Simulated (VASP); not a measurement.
Here is a VASP 6.6.1 calculation.

File INCAR:

```
SYSTEM = YCu
PREC = Accurate
ENCUT = 600
EDIFF = 1E-6
ISMEAR = -1
SIGMA = 0.05
LREAL = .False.
LASPH = .True.
NELM = 60
ALGO = Normal
ISIF = 3
LWAVE = .False.
LCHARG = .False.
GGA = PS
IVDW = 12
IBRION = 2
NSW = 60
EDIFFG = -0.02
```

Contents of KPOINTS:

```
regular mesh
0
Gamma
  8 8 8
  0 0 0
```

The input POSCAR:

```
YCu
1.0
    3.4581153900      0.0000000000      0.0000000000
    0.0000000000      3.4581153900      0.0000000000
    0.0000000000      0.0000000000      3.4581153900
Y Cu
1 1
Direct
    0.0000000000      0.0000000000      0.0000000000
    0.5000000000      0.5000000000      0.5000000000
```

Potentials or basis: VASP PAW PBE potentials, release 64 (Y_sv, Cu).

Command:

```bash
$ cat potpaw_PBE.64/Y_sv/POTCAR potpaw_PBE.64/Cu/POTCAR > POTCAR
$ mpirun -np 1 vasp_std > vasp.out
```

Problem. Estimate the relaxed cell.

Solution. a = 3.369 Å, b = 3.369 Å, c = 3.369 Å, α = 90.00°, β = 90.00°, γ = 90.00°.

Problem. What does it give for the space group after relaxing (to 0.05 Å)?

Solution. Pm-3m (No. 221).

Problem. What does it give for the dispersion energy per atom?

Solution. -0.479 eV.

Final structure:
```yaml
crystal:
  lattice:
    - [3.36930, 0.00000, 0.00000]
    - [0.00000, 3.36930, 0.00000]
    - [0.00000, 0.00000, 3.36930]
  atoms:
    - { symbol: Y, position: [0.00000, 0.00000, 0.00000] }
    - { symbol: Cu, position: [0.50000, 0.50000, 0.50000] }
```

The PBEsol+D3(BJ) cell relaxation behind this (2 atoms in its input) took 78 s (wall time) on one MPI rank of Intel Xeon Platinum 8488C (Sapphire Rapids). The host was shared with other jobs.
